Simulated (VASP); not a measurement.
# ZrPbO3 (P4/mmm) in VASP: a series of runs

The runs below take ZrPbO3 through single point, with PBEsol.

All numbers are computed with VASP 6.6.1; they aren't measurements. Logs are shortened: lines on timing, memory, paths and dates and some standing lists are left out, and cuts for length are marked.

### 1 The cell of the first run

It takes space group P4/mmm (No. 123, tetragonal). Conventional cell: a = 4.079 Å, b = 4.079 Å, c = 4.266 Å, α = 90.00°, β = 90.00°, γ = 90.00°. Zr (site symmetry 4/mmm) has 6 O at 2.04 to 2.13 Å within 2.7 Å. Within 3.8 Å of Pb (site symmetry 4/mmm) lie 12 O at 2.88 to 2.95 Å and 8 Zr at 3.59 Å. O (site symmetry mmm) has 2 Zr at 2.04 Å within 2.7 Å. O (site symmetry 4/mmm) has 2 Zr at 2.13 Å within 2.8 Å.

### 2 Single point, PBEsol (strain -0.015 along x and y, +0.030 along z)

INCAR

```
SYSTEM = ZrPbO3
ALGO = Normal
EDIFF = 1E-7
ENCUT = 520
GGA = PS
ISIF = 2
ISMEAR = 0
LASPH = .TRUE.
LCHARG = .FALSE.
LREAL = .FALSE.
LWAVE = .FALSE.
NBANDS = 30
NELM = 80
PREC = Accurate
SIGMA = 0.05
```

KPOINTS

```
k-points
0
G
  8 8 8
  0 0 0
```

POSCAR

```
ZrPbO3
1.0
    4.0791678244      0.0000000000      0.0000000000
    0.0000000000      4.0791678244      0.0000000000
    0.0000000000      0.0000000000      4.2655257453
Zr Pb O
1 1 3
Direct
    0.0000000000      0.0000000000      0.0000000000
    0.5000000000      0.5000000000      0.5000000000
    0.5000000000      0.0000000000      0.0000000000
    0.0000000000      0.0000000000      0.5000000000
    0.0000000000      0.5000000000      0.0000000000
```

Potentials or basis: VASP PAW PBE potentials, release 64 (Zr_sv, Pb_d, O).

Run with:

```sh
$ cat potpaw_PBE.64/Zr_sv/POTCAR potpaw_PBE.64/Pb_d/POTCAR potpaw_PBE.64/O/POTCAR > POTCAR
$ mpirun -np 1 vasp_std > vasp.out
```

OUTCAR:

```text
SYSTEM = ZrPbO3
   EDIFF = 1E-7
   ENCUT = 520
   GGA = PS
   ISIF = 2
   ISMEAR = 0
   LASPH = .TRUE.
   LREAL = .FALSE.
   NELM = 80
   PREC = Accurate

 ion  position               nearest neighbor table
   1  0.000  0.000  0.000-   3 2.04   5 2.04   5 2.04   3 2.04   4 2.13   4 2.13   2 3.59   2 3.59
                             2 3.59   2 3.59   2 3.59   2 3.59   2 3.59   2 3.59
   2  0.500  0.500  0.500-   4 2.88   4 2.88   4 2.88   4 2.88   5 2.95   3 2.95   3 2.95   3 2.95
                             5 2.95   5 2.95   5 2.95   3 2.95   1 3.59   1 3.59   1 3.59   1 3.59
   3  0.500  0.000  0.000-   1 2.04   1 2.04   2 2.95   2 2.95   2 2.95   2 2.95
   4  0.000  0.000  0.500-   1 2.13   1 2.13   2 2.88   2 2.88   2 2.88   2 2.88
   5  0.000  0.500  0.000-   1 2.04   1 2.04   2 2.95   2 2.95   2 2.95   2 2.95

  LATTYP: Found a simple tetragonal cell.
 ALAT       =     4.0791678244
 C/A-ratio  =     1.0456852792

  Lattice vectors:

 A1 = (   4.0791678244,   0.0000000000,   0.0000000000)
 A2 = (   0.0000000000,   4.0791678244,   0.0000000000)
 A3 = (   0.0000000000,   0.0000000000,   4.2655257453)

Analysis of symmetry for initial positions (statically):
=====================================================================
 Subroutine PRICEL returns:
 Original cell was already a primitive cell.

 Routine SETGRP: Setting up the symmetry group for a
 simple tetragonal supercell.

 Subroutine GETGRP returns: Found 16 space group operations
 (whereof 16 operations were pure point group operations)
 out of a pool of 16 trial point group operations.

The static configuration has the point symmetry D_4h.

Analysis of symmetry for dynamics (positions and initial velocities):
=====================================================================
 Subroutine PRICEL returns:
 Original cell was already a primitive cell.

 Routine SETGRP: Setting up the symmetry group for a
 simple tetragonal supercell.

 Subroutine GETGRP returns: Found 16 space group operations
 (whereof 16 operations were pure point group operations)
 out of a pool of 16 trial point group operations.

The dynamic configuration has the point symmetry D_4h.

 Subroutine INISYM returns: Found 16 space group operations
 (whereof 16 operations are pure point group operations),
 and found     1 'primitive' translations

----------------------------------------------------------------------------------------

                                     Primitive cell

  volume of cell :      70.9767

  direct lattice vectors                    reciprocal lattice vectors
     4.079167824  0.000000000  0.000000000     0.245148041  0.000000000  0.000000000
     0.000000000  4.079167824  0.000000000     0.000000000  0.245148041  0.000000000
     0.000000000  0.000000000  4.265525745     0.000000000  0.000000000  0.234437689

  length of vectors
     4.079167824  4.079167824  4.265525745     0.245148041  0.245148041  0.234437689

  position of ions in fractional coordinates (direct lattice)
     0.000000000  0.000000000  0.000000000
     0.500000000  0.500000000  0.500000000
     0.500000000  0.000000000  0.000000000
     0.000000000  0.000000000  0.500000000
     0.000000000  0.500000000  0.000000000

  ion indices of the primitive-cell ions
   primitive index   ion index
                 1           1
                 2           2
                 3           3
                 4           4
                 5           5

----------------------------------------------------------------------------------------

 KPOINTS: k-points

Automatic generation of k-mesh.
 Grid dimensions read from file:
 generate k-points for:    8    8    8

 Generating k-lattice:

  Cartesian coordinates                     Fractional coordinates (reciprocal lattice)
     0.030643505  0.000000000  0.000000000     0.125000000  0.000000000  0.000000000
     0.000000000  0.030643505  0.000000000     0.000000000  0.125000000  0.000000000
     0.000000000  0.000000000  0.029304711     0.000000000  0.000000000  0.125000000

  Length of vectors
     0.030643505  0.030643505  0.029304711

  Shift w.r.t. Gamma in fractional coordinates (k-lattice)
     0.000000000  0.000000000  0.000000000

 Subroutine IBZKPT returns following result:
 ===========================================

 Found     75 irreducible k-points:

 Following reciprocal coordinates:
            Coordinates               Weight
  0.000000  0.000000  0.000000      1.000000
  0.125000  0.000000  0.000000      4.000000
  0.250000  0.000000  0.000000      4.000000
  0.375000  0.000000  0.000000      4.000000
  0.500000  0.000000  0.000000      2.000000
  0.125000  0.125000  0.000000      4.000000
[... 16 lines left out ...]
  0.375000  0.125000  0.125000     16.000000
  0.500000  0.125000  0.125000      8.000000
 [... further k-points ...]
   k-points           NKPTS =     75   k-points in BZ     NKDIM =     75   number of bands    NBANDS=     30
   number of dos      NEDOS =    301   number of ions     NIONS =      5
   total plane-waves  NPLWV =  28800
   dimension x,y,z NGX =    30 NGY =   30 NGZ =   32
   dimension x,y,z NGXF=    60 NGYF=   60 NGZF=   64
   ions per type =               1   1   3
   NGX,Y,Z   is equivalent  to a cutoff of  12.23, 12.23, 12.47 a.u.
   NGXF,Y,Z  is equivalent  to a cutoff of  24.45, 24.45, 24.94 a.u.
 SYSTEM =  ZrPbO3
   PREC   = accura    normal or accurate (medium, high low for compatibility)
   ISTART =      0    job   : 0-new  1-cont  2-samecut
   ICHARG =      2    charge: 1-file 2-atom 10-const
   ISPIN  =      1    spin polarized calculation?
   LNONCOLLINEAR =      F non collinear calculations
   LSORBIT =      F    spin-orbit coupling
   LASPH  =      T    aspherical Exc in radial PAW
   ENCUT  =  520.0 eV  38.22 Ry    6.18 a.u.   7.58  7.58  7.93*2*pi/ulx,y,z
   NELM   =     80;   NELMIN=  2; NELMDL= -5     # of ELM steps
   EDIFF  = 0.1E-06   stopping-criterion for ELM
   LREAL  =      F    real-space projection
   EDIFFG = 0.1E-05   stopping-criterion for IOM
   NSW    =      0    number of steps for IOM
   IBRION =     -1    ionic relax: 0-MD 1-quasi-New 2-CG
   NFREE  =      0    steps in history (QN), initial steepest desc. (CG)
   ISIF   =      2    stress and relaxation
   ISYM   =      2    0-nonsym 1-usesym 2-fastsym
   POTIM  = 0.5000    time-step for ionic-motion
   TEBEG  =    0.0;   TEEND  =   0.0 temperature during run
   PSTRESS=    0.0 pullay stress
   NELECT =      44.0000    total number of electrons
   NUPDOWN=      -1.0000    fix difference up-down
   EMIN   =  10.00;   EMAX   =-10.00  energy-range for DOS
   EFERMI =   0.00;   METHOD = LEGACY
   ISMEAR =     0;   SIGMA  =   0.05  broadening in eV -4-tet -1-fermi 0-gaus
   EFERMI_NEDOS =   21; number of points for ismear=-14 and -15
   IALGO  =     38    algorithm
   IMIX   =      4    mixing-type and parameters
     AMIX     =   0.40;   BMIX     =  1.00
     AMIX_MAG =   1.60;   BMIX_MAG =  1.00
  volume/ion in A,a.u.               =      14.20        95.79
  Fermi-wavevector in a.u.,A,eV,Ry     =   1.395898  2.637866 26.511393  1.948532
  Thomas-Fermi vector in A             =   2.519305
   LORBIT       =      0    0 simple, 1 ext, 2 COOP (PROOUT), +10 PAW based schemes
   GGA     = PS    functional components
   LHFCALC =     F    Hartree Fock is set to
   AEXX    =    0.0000 exact exchange contribution
   IVDW    =     0    specifies the selected vdW correction
   LEPSILON=     F    determine dielectric tensor
   LRPA    =     F    only Hartree local field effects (RPA)
 non-spin polarized calculation
 Gauss-broadening in eV      SIGMA  =   0.05
  energy-cutoff  :      520.00
  volume of cell :       70.98
 maximum number of plane-waves:      1940
   NGX = 15   NGY = 15   NGZ = 15

 number of electron      43.9999986 magnetization

 Free energy of the ion-electron system (eV)
  ---------------------------------------------------
  ext. energy  EPLUGINS =         0.00000000
  ---------------------------------------------------
  free energy    TOTEN  =       -41.02858705 eV

  energy without entropy =      -41.02858705  energy(sigma->0) =      -41.02858705

 E-fermi :   5.7527     XC(G=0): -11.2820

 val. band max:        5.4883014813   @ k =   0.5000   0.5000   0.0000
 cond. band min:       7.6476594440   @ k =   0.5000   0.0000   0.0000
 fundamental gap:      2.1593579627
 Fermi energy:         5.7526569498

 k-point     1 :       0.0000    0.0000    0.0000
  band No.  band energies     occupation
      1     -41.3183      2.00000
      2     -19.5919      2.00000
      3     -19.5919      2.00000
      4     -19.5212      2.00000
      5     -11.3465      2.00000
      6     -10.9592      2.00000
[... 22 lines left out ...]
     29      12.7218      0.00000
     30      13.4184      0.00000

 k-point     2 :       0.1250    0.0000    0.0000
  band No.  band energies     occupation
      1     -41.3176      2.00000
      2     -19.6470      2.00000
      3     -19.5906      2.00000
      4     -19.5199      2.00000
      5     -11.2615      2.00000
      6     -10.8817      2.00000
[... 22 lines left out ...]
     29      12.8441      0.00000
     30      13.9371      0.00000

 k-point     3 :       0.2500    0.0000    0.0000
  band No.  band energies     occupation
      1     -41.3157      2.00000
      2     -19.7746      2.00000
      3     -19.5875      2.00000
      4     -19.5167      2.00000
      5     -11.1393      2.00000
      6     -10.7859      2.00000
[... 22 lines left out ...]
     29      12.9327      0.00000
     30      14.9437      0.00000

 k-point     4 :       0.3750    0.0000    0.0000
  band No.  band energies     occupation
      1     -41.3139      2.00000
      2     -19.8952      2.00000
      3     -19.5844      2.00000
      4     -19.5135      2.00000
      5     -11.0639      2.00000
      6     -10.6891      2.00000
[... 616 lines left out ...]
     29      13.6722      0.00000
     30      15.3092      0.00000

 k-point    23 :       0.3750    0.1250    0.1250
  band No.  band energies     occupation
      1     -41.3127      2.00000
      2     -19.8922      2.00000
      3     -19.6380      2.00000
      4     -19.5451      2.00000
      5     -10.9140      2.00000
      6     -10.6315      2.00000
[... 22 lines left out ...]
     29      13.7013      0.00000
     30      16.0473      0.00000

 k-point    24 :       0.5000    0.1250    0.1250
  band No.  band energies     occupation
      1     -41.3120      2.00000
      2     -19.9402      2.00000
      3     -19.6366      2.00000
      4     -19.5436      2.00000
      5     -10.8977      2.00000
      6     -10.6017      2.00000
[... 22 lines left out ...]
     29      13.7039      0.00000
     30      16.2752      0.00000

 [... further k-points ...]

------------------------ aborting loop because EDIFF is reached ----------------------------------------

  FORCE on cell =-STRESS in cart. coord.  units (eV):
  Direction    XX          YY          ZZ          XY          YZ          ZX
  --------------------------------------------------------------------------------------
  -------------------------------------------------------------------------------------
  Total        1.8542711      1.8542711     -2.5463256      0.0000000      0.0000000      0.0000000
  in kB       41.8570001     41.8570001    -57.4789476      0.0000000      0.0000000      0.0000000
  external PRESSURE =       8.7450176 kB  Pullay stress =       0.0000000 kB

 VOLUME and BASIS-vectors are now :
 -----------------------------------------------------------------------------
  energy-cutoff  :      520.00
  volume of cell :       70.98
      direct lattice vectors                 reciprocal lattice vectors
     4.079167824  0.000000000  0.000000000     0.245148041  0.000000000  0.000000000
     0.000000000  4.079167824  0.000000000     0.000000000  0.245148041  0.000000000
     0.000000000  0.000000000  4.265525745     0.000000000  0.000000000  0.234437689

 POSITION                                       TOTAL-FORCE (eV/Angst)
 -----------------------------------------------------------------------------------
      0.00000      0.00000      0.00000         0.000000      0.000000      0.000000
      2.03958      2.03958      2.13276         0.000000      0.000000      0.000000
      2.03958      0.00000      0.00000         0.000000      0.000000      0.000000
      0.00000      0.00000      2.13276         0.000000      0.000000      0.000000
      0.00000      2.03958      0.00000         0.000000      0.000000      0.000000
 -----------------------------------------------------------------------------------
    total drift:                                0.000000     -0.000000      0.000000

  FREE ENERGIE OF THE ION-ELECTRON SYSTEM (eV)
  ---------------------------------------------------
  free  energy   TOTEN  =       -41.0285870503 eV

  energy  without entropy=      -41.0285870503  energy(sigma->0) =      -41.02858705
```

Wall time 5.8 min (1 thread of AMD EPYC 7R13, shared host); peak memory 0.25 GiB.

What came out:

```yaml
Free_energy: -41.0286 eV
Pressure: 0.9 GPa
Band_gap_on_the_k_mesh: 2.16 eV, indirect (least direct gap 2.19 eV)
```

Stress tensor (GPa, compression positive):
```
 4.19  0.00  0.00
 0.00  4.19  0.00
 0.00  0.00 -5.75
```

Levels at points of the mesh, in eV from the valence-band top:
| k point | band 19 | band 20 | band 21 | band 22 | band 23 | band 24 | band 25 | band 26 |
| --- | --- | --- | --- | --- | --- | --- | --- | --- |
| (0.00, 0.00, 0.00) | -1.09 | -0.57 | -0.40 | -0.40 | 3.58 | 3.58 | 3.69 | 6.19 |
| (0.50, 0.00, 0.00) | -1.38 | -0.62 | -0.45 | -0.03 | 2.16 | 3.64 | 4.92 | 5.14 |
| (0.50, 0.50, 0.00) | -2.36 | -1.99 | -1.01 | 0.00 | 3.98 | 4.51 | 4.51 | 6.04 |
| (0.00, 0.00, 0.50) | -1.38 | -0.44 | -0.44 | -0.24 | 2.42 | 3.71 | 4.95 | 4.95 |
| (0.50, 0.00, 0.50) | -1.96 | -1.57 | -0.72 | -0.11 | 4.16 | 4.37 | 4.38 | 5.53 |
| (0.50, 0.50, 0.50) | -3.55 | -0.18 | -0.18 | -0.02 | 5.60 | 5.60 | 5.62 | 7.12 |

Caveat: the cell differs from its parent crystal (strain -0.015 along x and y, +0.030 along z); the PAW data sets were made with another functional, which shifts forces and pressure a little; spin-orbit coupling is left out, which moves the levels of the heavy elements.

(Part 1 of 2 ends here.)
